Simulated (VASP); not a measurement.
# Lattice of BiTeBr, functional by functional

How much does the relaxed cell of BiTeBr depend on the functional? The starting structure is a computed structure from the Materials Project. The first relaxation on each setting starts from this cell expanded by 3 % in volume.

Program: VASP 6.6.1. Level of theory: Kohn-Sham DFT with plane waves and PAW; PBEsol, LDA, PBE, PBEsol + D3(BJ), r2SCAN, r2SCAN + rVV10 and rev-vdW-DF2. Results are calculated unless marked as measured.

## (1) Set-up

It takes space group P3m1 (No. 156, trigonal). Conventional cell: a = 4.310 Å, b = 4.310 Å, c = 6.808 Å, α = 90.00°, β = 90.00°, γ = 120.00°. Nearest to Bi lie 3 Te at 3.03 Å and 3 Br at 3.11 Å. Nearest to Te lie 3 Bi at 3.03 Å. Br has 3 Bi at 3.11 Å nearest. Farther neighbours and most contacts between anions are not listed.

## (2) Relaxation with PBEsol

PBEsol restores the gradient expansion of exchange and is tuned for the cells of solids. This run starts from the cell of an earlier relaxation, which isn't shown and hadn't converged.

File INCAR:

```
SYSTEM = BiTeBr
PREC = Accurate
ENCUT = 450
EDIFF = 1E-06
NELM = 100
ISMEAR = 0
SIGMA = 0.03
LREAL = .FALSE.
ALGO = Normal
GGA = PS
NBANDS = 20
LORBIT = 11
LWAVE = .FALSE.
LCHARG = .FALSE.
KPAR = 2
IBRION = 2
NSW = 50
ISIF = 3
EDIFFG = -0.004
```

File POSCAR:

```
BiTeBr
1.0
    4.2635864437      0.0000000000      0.0000000000
   -2.1317932219      3.6923741715      0.0000000000
    0.0000000000      0.0000000000      6.5314967085
Bi Te Br
1 1 1
Direct
    0.0000000000      0.0000000000      0.0060084374
    0.3333333333      0.6666666667      0.2727260958
    0.6666666667      0.3333333333      0.7212654668
```

File KPOINTS:

```
Automatic mesh
0
Gamma
6 6 4
0 0 0
```

The projector-augmented-wave data sets are Bi_d, Te and Br (PBE family, release 64).

On the command line:

```console
mpirun -np 2 vasp_std
```

The log of the run:

```text
[banner, memory and clock lines left out]
running    2 mpi-ranks, on    1 nodes
 distrk:  each k-point on    1 cores,    2 groups
 distr:  one band on    1 cores,    1 groups

 POSCAR found type information on POSCAR BiTeBr
 POSCAR found :  3 types and       3 ions
|                                                                             |
|               ----> ADVICE to this user running VASP <----                  |
|                                                                             |
|     You enforced a specific xc type in the INCAR file but a different       |
|     [... a line on the potential file left out ...]
|     I HOPE YOU KNOW WHAT YOU ARE DOING!                                     |
|                                                                             |

 LDA part: xc-table for (Slater+PW92), standard interpolation
 POSCAR, INCAR and KPOINTS ok, starting setup
 FFT: planning ... GRIDC
 FFT: planning ... GRID_SOFT
 FFT: planning ... GRID
 WAVECAR not read
 entering main loop
       N       E                     dE             d eps       ncg     rms          rms(c)
DAV:   1     0.218204138240E+03    0.21820E+03   -0.12042E+04   968   0.119E+03
DAV:   2     0.803103774609E+01   -0.21017E+03   -0.20329E+03  1112   0.308E+02
DAV:   3    -0.108259739531E+02   -0.18857E+02   -0.18664E+02  1192   0.103E+02
DAV:   4    -0.113347497139E+02   -0.50878E+00   -0.50812E+00  1104   0.199E+01
DAV:   5    -0.113554275719E+02   -0.20678E-01   -0.20677E-01  1404   0.384E+00    0.558E+00
DAV:   6    -0.110889605292E+02    0.26647E+00   -0.82266E-01  1136   0.532E+00    0.381E+00
DAV:   7    -0.110858785248E+02    0.30820E-02   -0.20688E-01  1152   0.212E+00    0.129E+00
DAV:   8    -0.110847758668E+02    0.11027E-02   -0.15745E-02  1096   0.874E-01    0.469E-01
DAV:   9    -0.110850801530E+02   -0.30429E-03   -0.27914E-03  1116   0.362E-01    0.999E-02
DAV:  10    -0.110850763849E+02    0.37681E-05   -0.19037E-04  1304   0.815E-02    0.569E-02
DAV:  11    -0.110851017336E+02   -0.25349E-04   -0.69657E-05  1092   0.424E-02    0.187E-02
DAV:  12    -0.110851012306E+02    0.50305E-06   -0.48915E-06  1108   0.145E-02
   1 F= -.11085101E+02 E0= -.11085101E+02  d E =-.110851E+02
[... from here on, the cycles between the ionic steps are left out ...]
   2 F= -.11085105E+02 E0= -.11085105E+02  d E =-.394236E-05
   3 F= -.11085106E+02 E0= -.11085106E+02  d E =-.431237E-05
   4 F= -.11085109E+02 E0= -.11085109E+02  d E =-.393087E-05
   5 F= -.11085117E+02 E0= -.11085117E+02  d E =-.110058E-04
   6 F= -.11085112E+02 E0= -.11085112E+02  d E =-.632418E-05
   7 F= -.11085025E+02 E0= -.11085025E+02  d E =0.803924E-04
   8 F= -.11085102E+02 E0= -.11085102E+02  d E =0.316871E-05
   9 F= -.11085109E+02 E0= -.11085109E+02  d E =-.312546E-05
  10 F= -.11085110E+02 E0= -.11085110E+02  d E =-.473681E-05
  11 F= -.11085113E+02 E0= -.11085113E+02  d E =-.236813E-05
  12 F= -.11085104E+02 E0= -.11085104E+02  d E =0.619196E-05
  13 F= -.11085109E+02 E0= -.11085109E+02  d E =0.113275E-05
  14 F= -.11085112E+02 E0= -.11085112E+02  d E =-.200083E-05
  15 F= -.11085113E+02 E0= -.11085113E+02  d E =-.284432E-05
  16 F= -.11085113E+02 E0= -.11085113E+02  d E =-.299597E-05
  17 F= -.11085120E+02 E0= -.11085120E+02  d E =-.704459E-05
  18 F= -.11085103E+02 E0= -.11085103E+02  d E =0.106369E-04
  19 F= -.11085111E+02 E0= -.11085111E+02  d E =0.264232E-05
  20 F= -.11085118E+02 E0= -.11085118E+02  d E =-.436088E-05
  21 F= -.11085119E+02 E0= -.11085119E+02  d E =-.561806E-05
  22 F= -.11085119E+02 E0= -.11085119E+02  d E =-.598014E-05
  23 F= -.11085119E+02 E0= -.11085119E+02  d E =-.613909E-05
  24 F= -.11085119E+02 E0= -.11085119E+02  d E =-.620905E-05
 curvature:  -0.03 expect dE=-0.346E-06 dE for cont linesearch -0.589E-07
 ZBRENT: accuracy reached
 trial: gam= 0.00000 g(F)=  0.216E-05 g(S)=  0.829E-05 ort =-0.788E-05 (trialstep = 0.612E+00)
 search vector abs. value=  0.104E-04
 bond charge predicted
       N       E                     dE             d eps       ncg     rms          rms(c)
DAV:   1    -0.110851433039E+02   -0.23782E-04   -0.81549E-04  1268   0.296E-01    0.260E-02
DAV:   2    -0.110851260920E+02    0.17212E-04   -0.45696E-05  1260   0.751E-02    0.112E-02
DAV:   3    -0.110851222339E+02    0.38581E-05   -0.16885E-05  1160   0.448E-02    0.329E-03
DAV:   4    -0.110851224142E+02   -0.18033E-06   -0.62841E-07   504   0.659E-03
  25 F= -.11085122E+02 E0= -.11085122E+02  d E =-.292946E-05
 trial-energy change:   -0.000003  1 .order   -0.000005   -0.000006   -0.000003
 step:   1.3327(harm=  1.3327)  dis= 0.00034  next Energy=   -11.085126 (dE=-0.696E-05)
 reached required accuracy - stopping structural energy minimisation
```

Wall time 2.8 min (2 MPI ranks of AMD EPYC 7R43, shared host); peak memory 0.41 GiB.

Lines that name or quote the potential files are left out of all logs, and their timing lines are given in words.

OUTCAR, selected parts (step 2):

```text
ion  position               nearest neighbor table
   1  0.000  0.000  0.006-   2 3.02   2 3.02   2 3.02   3 3.09   3 3.09   3 3.09
   2  0.333  0.667  0.273-   1 3.02   1 3.02   1 3.02
   3  0.667  0.333  0.721-   1 3.09   1 3.09   1 3.09

  LATTYP: Found a hexagonal cell.
 ALAT       =     4.2635864437
 C/A-ratio  =     1.5319254798

 Subroutine GETGRP returns: Found  6 space group operations
 (whereof  6 operations were pure point group operations)

The static configuration has the point symmetry C_3v.

 Found     24 irreducible k-points:

   k-points           NKPTS =     24   k-points in BZ     NKDIM =     24   number of bands    NBANDS=     20

   dimension x,y,z NGX =    30 NGY =   30 NGZ =   48
   dimension x,y,z NGXF=    60 NGYF=   60 NGZF=   96

   ENCUT  =  450.0 eV  33.07 Ry    5.75 a.u.   7.37  7.37 11.30*2*pi/ulx,y,z

   NELECT =      28.0000    total number of electrons

 k-points in reciprocal lattice and weights: Automatic mesh
   0.00000000  0.00000000  0.00000000       0.007
   0.16666667 -0.00000000  0.00000000       0.042
   0.33333333  0.00000000  0.00000000       0.042
   0.50000000  0.00000000  0.00000000       0.021
   0.16666667  0.16666667  0.00000000       0.042
   0.33333333  0.16666667  0.00000000       0.083
   0.33333333  0.33333333  0.00000000       0.014
   0.00000000  0.00000000  0.25000000       0.014
   0.16666667 -0.00000000  0.25000000       0.042
[...]
0.33333333  0.16666667  0.50000000       0.083
   0.33333333  0.33333333  0.50000000       0.014

 average (electrostatic) potential at core
       1-106.8253       2 -89.8174       3 -61.4355

 E-fermi :   3.8113

 k-point     1 :       0.0000    0.0000    0.0000
  band No.  band energies     occupation
    ...
     10       1.7036      2.00000
     11       1.7036      2.00000
     12       2.8000      2.00000
     13       2.9971      2.00000
     14       2.9971      2.00000
     15       5.2594      0.00000
     16       6.0513      0.00000
     17       6.0513      0.00000
     18      10.0028      0.00000
     19      10.6999      0.00000
    ...

 k-point     2 :       0.1667   -0.0000    0.0000
  band No.  band energies     occupation
    ...
     10       1.2454      2.00000
     11       1.4021      2.00000
     12       2.7944      2.00000
     13       2.9178      2.00000
     14       3.3077      2.00000
     15       5.4207      0.00000
     16       6.2400      0.00000
     17       6.2957      0.00000
     18       9.5300      0.00000
     19      10.5200      0.00000
    ...

 k-point     3 :       0.3333    0.0000    0.0000
  band No.  band energies     occupation
    ...
     10       0.4510      2.00000
     11       0.9213      2.00000
     12       2.0210      2.00000
     13       2.7525      2.00000
     14       3.1691      2.00000
     15       5.4663      0.00000
     16       6.5156      0.00000
     17       7.2192      0.00000
     18       8.5432      0.00000
     19      11.1048      0.00000
    ...

  Total       -0.0102690     -0.0102690      0.0100420      0.0000000     -0.0000000      0.0000000
  in kB       -0.1598274     -0.1598274      0.1562936      0.0000000     -0.0000000      0.0000000
  external PRESSURE =      -0.0544537 kB  Pullay stress =       0.0000000 kB

  energy-cutoff  :      450.00
  volume of cell :      102.94
      direct lattice vectors                 reciprocal lattice vectors
     4.265577696 -0.000000000 -0.000000000     0.234434834  0.135351015  0.000000000
    -2.132788848  3.694098647  0.000000000     0.000000000  0.270702029 -0.000000000
    -0.000000000  0.000000000  6.532840324     0.000000000 -0.000000000  0.153072775

 POSITION                                       TOTAL-FORCE (eV/Angst)
 -----------------------------------------------------------------------------------
     -0.00000      0.00000      0.03858        -0.000000      0.000000      0.000412
     -0.00000      2.46273      1.77888        -0.000000      0.000000      0.000664
      2.13279      1.23137      4.71538         0.000000     -0.000000     -0.001076
 -----------------------------------------------------------------------------------
    total drift:                               -0.000000     -0.000000     -0.001778

  FREE ENERGIE OF THE ION-ELECTRON SYSTEM (eV)
  ---------------------------------------------------
  free  energy   TOTEN  =       -11.0851224142 eV

  energy  without entropy=      -11.0851224142  energy(sigma->0) =      -11.08512241

 reached required accuracy - stopping structural energy minimisation

 total charge
# of ion       s       p       d       tot
------------------------------------------
    1        1.612   1.082   9.954  12.648
    2        1.403   1.922   0.023   3.348
    3        1.614   3.184   0.013   4.811
--------------------------------------------------
tot          4.629   6.187   9.990  20.806

[... 3 further parts left out ...]
```

Logs of long relaxations may skip ionic steps without a mark.

The PAW data sets were made with PBE, which is usual practice but a small mismatch for other functionals. The run keeps the 6 symmetry operations of its start, so it cannot find a distortion of lower symmetry.

With PBEsol the relaxed cell holds 34.314 Å³ an atom, -5.99 % against the starting cell, with a = 4.266 Å and c = 6.533 Å. Pressures at 0.985 and 1.015 times this volume, from two more relaxations that aren't shown, give a bulk modulus of 16.5 GPa.

## (3) Relaxation with LDA

LDA, the lowest rung, knows the local density alone. This run starts from the cell of an earlier relaxation, which isn't shown; the restart sets up the plane waves anew.

Edit INCAR of step 2 so:

```diff
@@ -9,3 +9,3 @@
 ALGO = Normal
-GGA = PS
+GGA = CA
 NBANDS = 20
```

File POSCAR:

```
BiTeBr
1.0
    4.2345171860      0.0000000000      0.0000000000
   -2.1172585930      3.6671994558      0.0000000000
    0.0000000000      0.0000000000      6.3005359058
Bi Te Br
1 1 1
Direct
    0.0000000000      0.0000000000      0.0065276541
    0.3333333333      0.6666666667      0.2815739778
    0.6666666667      0.3333333333      0.7118983681
```

KPOINTS is that of step 2.

Potentials, in the order of the species: Bi_d, Te and Br (LDA family, release 64).

On the command line:

```console
mpirun -np 2 vasp_std
```

The log of the run:

```text
[banner, memory and clock lines left out]
running    2 mpi-ranks, on    1 nodes
[...]
LDA part: xc-table for (Slater(with rela. corr.)+CA(PZ))
 , standard interpolation
 POSCAR, INCAR and KPOINTS ok, starting setup
[...]
entering main loop
       N       E                     dE             d eps       ncg     rms          rms(c)
DAV:   1     0.219389542416E+03    0.21939E+03   -0.11935E+04   968   0.119E+03
DAV:   2     0.780673736601E+01   -0.21158E+03   -0.20517E+03  1120   0.311E+02
DAV:   3    -0.115052069649E+02   -0.19312E+02   -0.19045E+02  1164   0.103E+02
DAV:   4    -0.121044097914E+02   -0.59920E+00   -0.59838E+00  1104   0.213E+01
[...]
DAV:  10    -0.118571799774E+02    0.25405E-04   -0.18145E-04  1316   0.804E-02    0.616E-02
DAV:  11    -0.118571880472E+02   -0.80698E-05   -0.48571E-05  1120   0.344E-02    0.203E-02
DAV:  12    -0.118571871864E+02    0.86074E-06   -0.34123E-06   988   0.119E-02
   1 F= -.11857187E+02 E0= -.11857187E+02  d E =-.118572E+02
[... from here on, the cycles between the ionic steps are left out ...]
   2 F= -.11857190E+02 E0= -.11857190E+02  d E =-.301560E-05
   3 F= -.11857192E+02 E0= -.11857192E+02  d E =-.471101E-05
   4 F= -.11857193E+02 E0= -.11857193E+02  d E =-.537040E-05
[...]
reached required accuracy - stopping structural energy minimisation
```

The job ended after 42 s (2 MPI ranks; peak memory 0.33 GiB; 81 s of CPU time).

Parts of OUTCAR (step 3):

```text
  Total        0.0083839      0.0083839      0.0117154     -0.0000000      0.0000000      0.0000000
  in kB        0.1372913      0.1372913      0.1918465     -0.0000000      0.0000000      0.0000000
  external PRESSURE =       0.1554764 kB  Pullay stress =       0.0000000 kB

 POSITION                                       TOTAL-FORCE (eV/Angst)
 -----------------------------------------------------------------------------------
      0.00000      0.00000      0.04168        -0.000000      0.000000     -0.003674
     -0.00000      2.44419      1.77433         0.000000     -0.000000      0.002040
      2.11673      1.22210      4.48763        -0.000000      0.000000      0.001634
 -----------------------------------------------------------------------------------
    total drift:                                0.000000      0.000000      0.001212

  FREE ENERGIE OF THE ION-ELECTRON SYSTEM (eV)
  ---------------------------------------------------
  free  energy   TOTEN  =       -11.8571925568 eV

  energy  without entropy=      -11.8571925568  energy(sigma->0) =      -11.85719256

[... 2 parts as in an earlier step ...]

[... 2 further parts left out ...]
[key lines of the parts left out:]
E-fermi :   4.5183
```

With LDA the relaxed cell holds 32.613 Å³ an atom, -10.65 % against the starting cell, with a = 4.233 Å and c = 6.304 Å. That is -4.96 % from PBEsol. Pressures at 0.985 and 1.015 times this volume, from two more relaxations that aren't shown, give a bulk modulus of 27.2 GPa.

## (4) Relaxation with PBE

PBE, the usual starting point, adds the gradient of the density. This run starts from the cell of an earlier relaxation, which isn't shown and hadn't converged.

Edit INCAR of step 3 so:

```diff
@@ -9,3 +9,3 @@
 ALGO = Normal
-GGA = CA
+GGA = PE
 NBANDS = 20
```

File POSCAR:

```
BiTeBr
1.0
    4.3471212031      0.0000000000      0.0000000000
   -2.1735606016      3.7647173952      0.0000000000
    0.0000000000      0.0000000000      7.1495295337
Bi Te Br
1 1 1
Direct
    0.0000000000      0.0000000000      0.0053592665
    0.3333333333      0.6666666667      0.2489576206
    0.6666666667      0.3333333333      0.7456831129
```

KPOINTS is that of step 3.

PAW data sets: Bi_d, Te and Br (PBE family, release 64).

On the command line:

```console
mpirun -np 2 vasp_std
```

The log of the run:

```text
[banner, memory and clock lines left out]
running    2 mpi-ranks, on    1 nodes
[...]
LDA part: xc-table for (Slater+PW92), standard interpolation
 POSCAR, INCAR and KPOINTS ok, starting setup
[...]
entering main loop
       N       E                     dE             d eps       ncg     rms          rms(c)
DAV:   1     0.218276285886E+03    0.21828E+03   -0.11869E+04   960   0.114E+03
DAV:   2     0.913312350895E+01   -0.20914E+03   -0.20233E+03  1128   0.295E+02
DAV:   3    -0.996781898183E+01   -0.19101E+02   -0.18907E+02  1188   0.102E+02
DAV:   4    -0.105157333240E+02   -0.54791E+00   -0.54738E+00  1132   0.207E+01
[...]
DAV:  11    -0.101901966072E+02   -0.81362E-04   -0.12141E-04  1068   0.596E-02    0.182E-02
DAV:  12    -0.101901994868E+02   -0.28795E-05   -0.64028E-06  1388   0.175E-02    0.109E-02
DAV:  13    -0.101902000505E+02   -0.56376E-06   -0.27067E-06   892   0.129E-02
   1 F= -.10190200E+02 E0= -.10190200E+02  d E =-.101902E+02
[... from here on, the cycles between the ionic steps are left out ...]
   2 F= -.10190207E+02 E0= -.10190207E+02  d E =-.690270E-05
   3 F= -.10190209E+02 E0= -.10190209E+02  d E =-.871178E-05
   4 F= -.10190211E+02 E0= -.10190211E+02  d E =-.212992E-05
   5 F= -.10190211E+02 E0= -.10190211E+02  d E =-.197704E-05
[...]
reached required accuracy - stopping structural energy minimisation
```

It took 53 s on 2 MPI ranks; peak memory 0.4 GiB; 1.7 min of CPU time.

Parts of OUTCAR (step 4):

```text
  Total        0.0002149      0.0002149      0.0018281     -0.0000000      0.0000000      0.0000000
  in kB        0.0029408      0.0029408      0.0250215     -0.0000000      0.0000000      0.0000000
  external PRESSURE =       0.0103010 kB  Pullay stress =       0.0000000 kB

 POSITION                                       TOTAL-FORCE (eV/Angst)
 -----------------------------------------------------------------------------------
      4.34897     -0.00000      0.03723        -0.000000     -0.000000      0.002308
     -0.00000      2.51088      1.77877         0.000000      0.000000     -0.003365
      2.17449      1.25544      5.33053        -0.000000     -0.000000      0.001056
 -----------------------------------------------------------------------------------
    total drift:                                0.000000     -0.000000      0.001433

  FREE ENERGIE OF THE ION-ELECTRON SYSTEM (eV)
  ---------------------------------------------------
  free  energy   TOTEN  =       -10.1902107393 eV

  energy  without entropy=      -10.1902107393  energy(sigma->0) =      -10.19021074

[... 2 parts as in an earlier step ...]

[... 2 further parts left out ...]
[key lines of the parts left out:]
E-fermi :   2.4746
```

With PBE the relaxed cell holds 39.019 Å³ an atom, +6.90 % against the starting cell, with a = 4.349 Å and c = 7.147 Å. That is +13.71 % from PBEsol. Pressures at 0.985 and 1.015 times this volume, from two more relaxations that aren't shown, give a bulk modulus of 5.0 GPa.

[end of part 1 of 2]

[Lines on the potential files, build, host, timing and source positions are cut from VASP's logs without a mark.]

[Logs are printed without paths, hosts, clocks, repeated set-up lines and the standing remarks that a program may print on its own settings, such as how far it seeks lower states.]

[Hosts, paths, dates, database ids (printed as entryN), source tags and the programs' standing remarks are cut or masked in the printed files.]
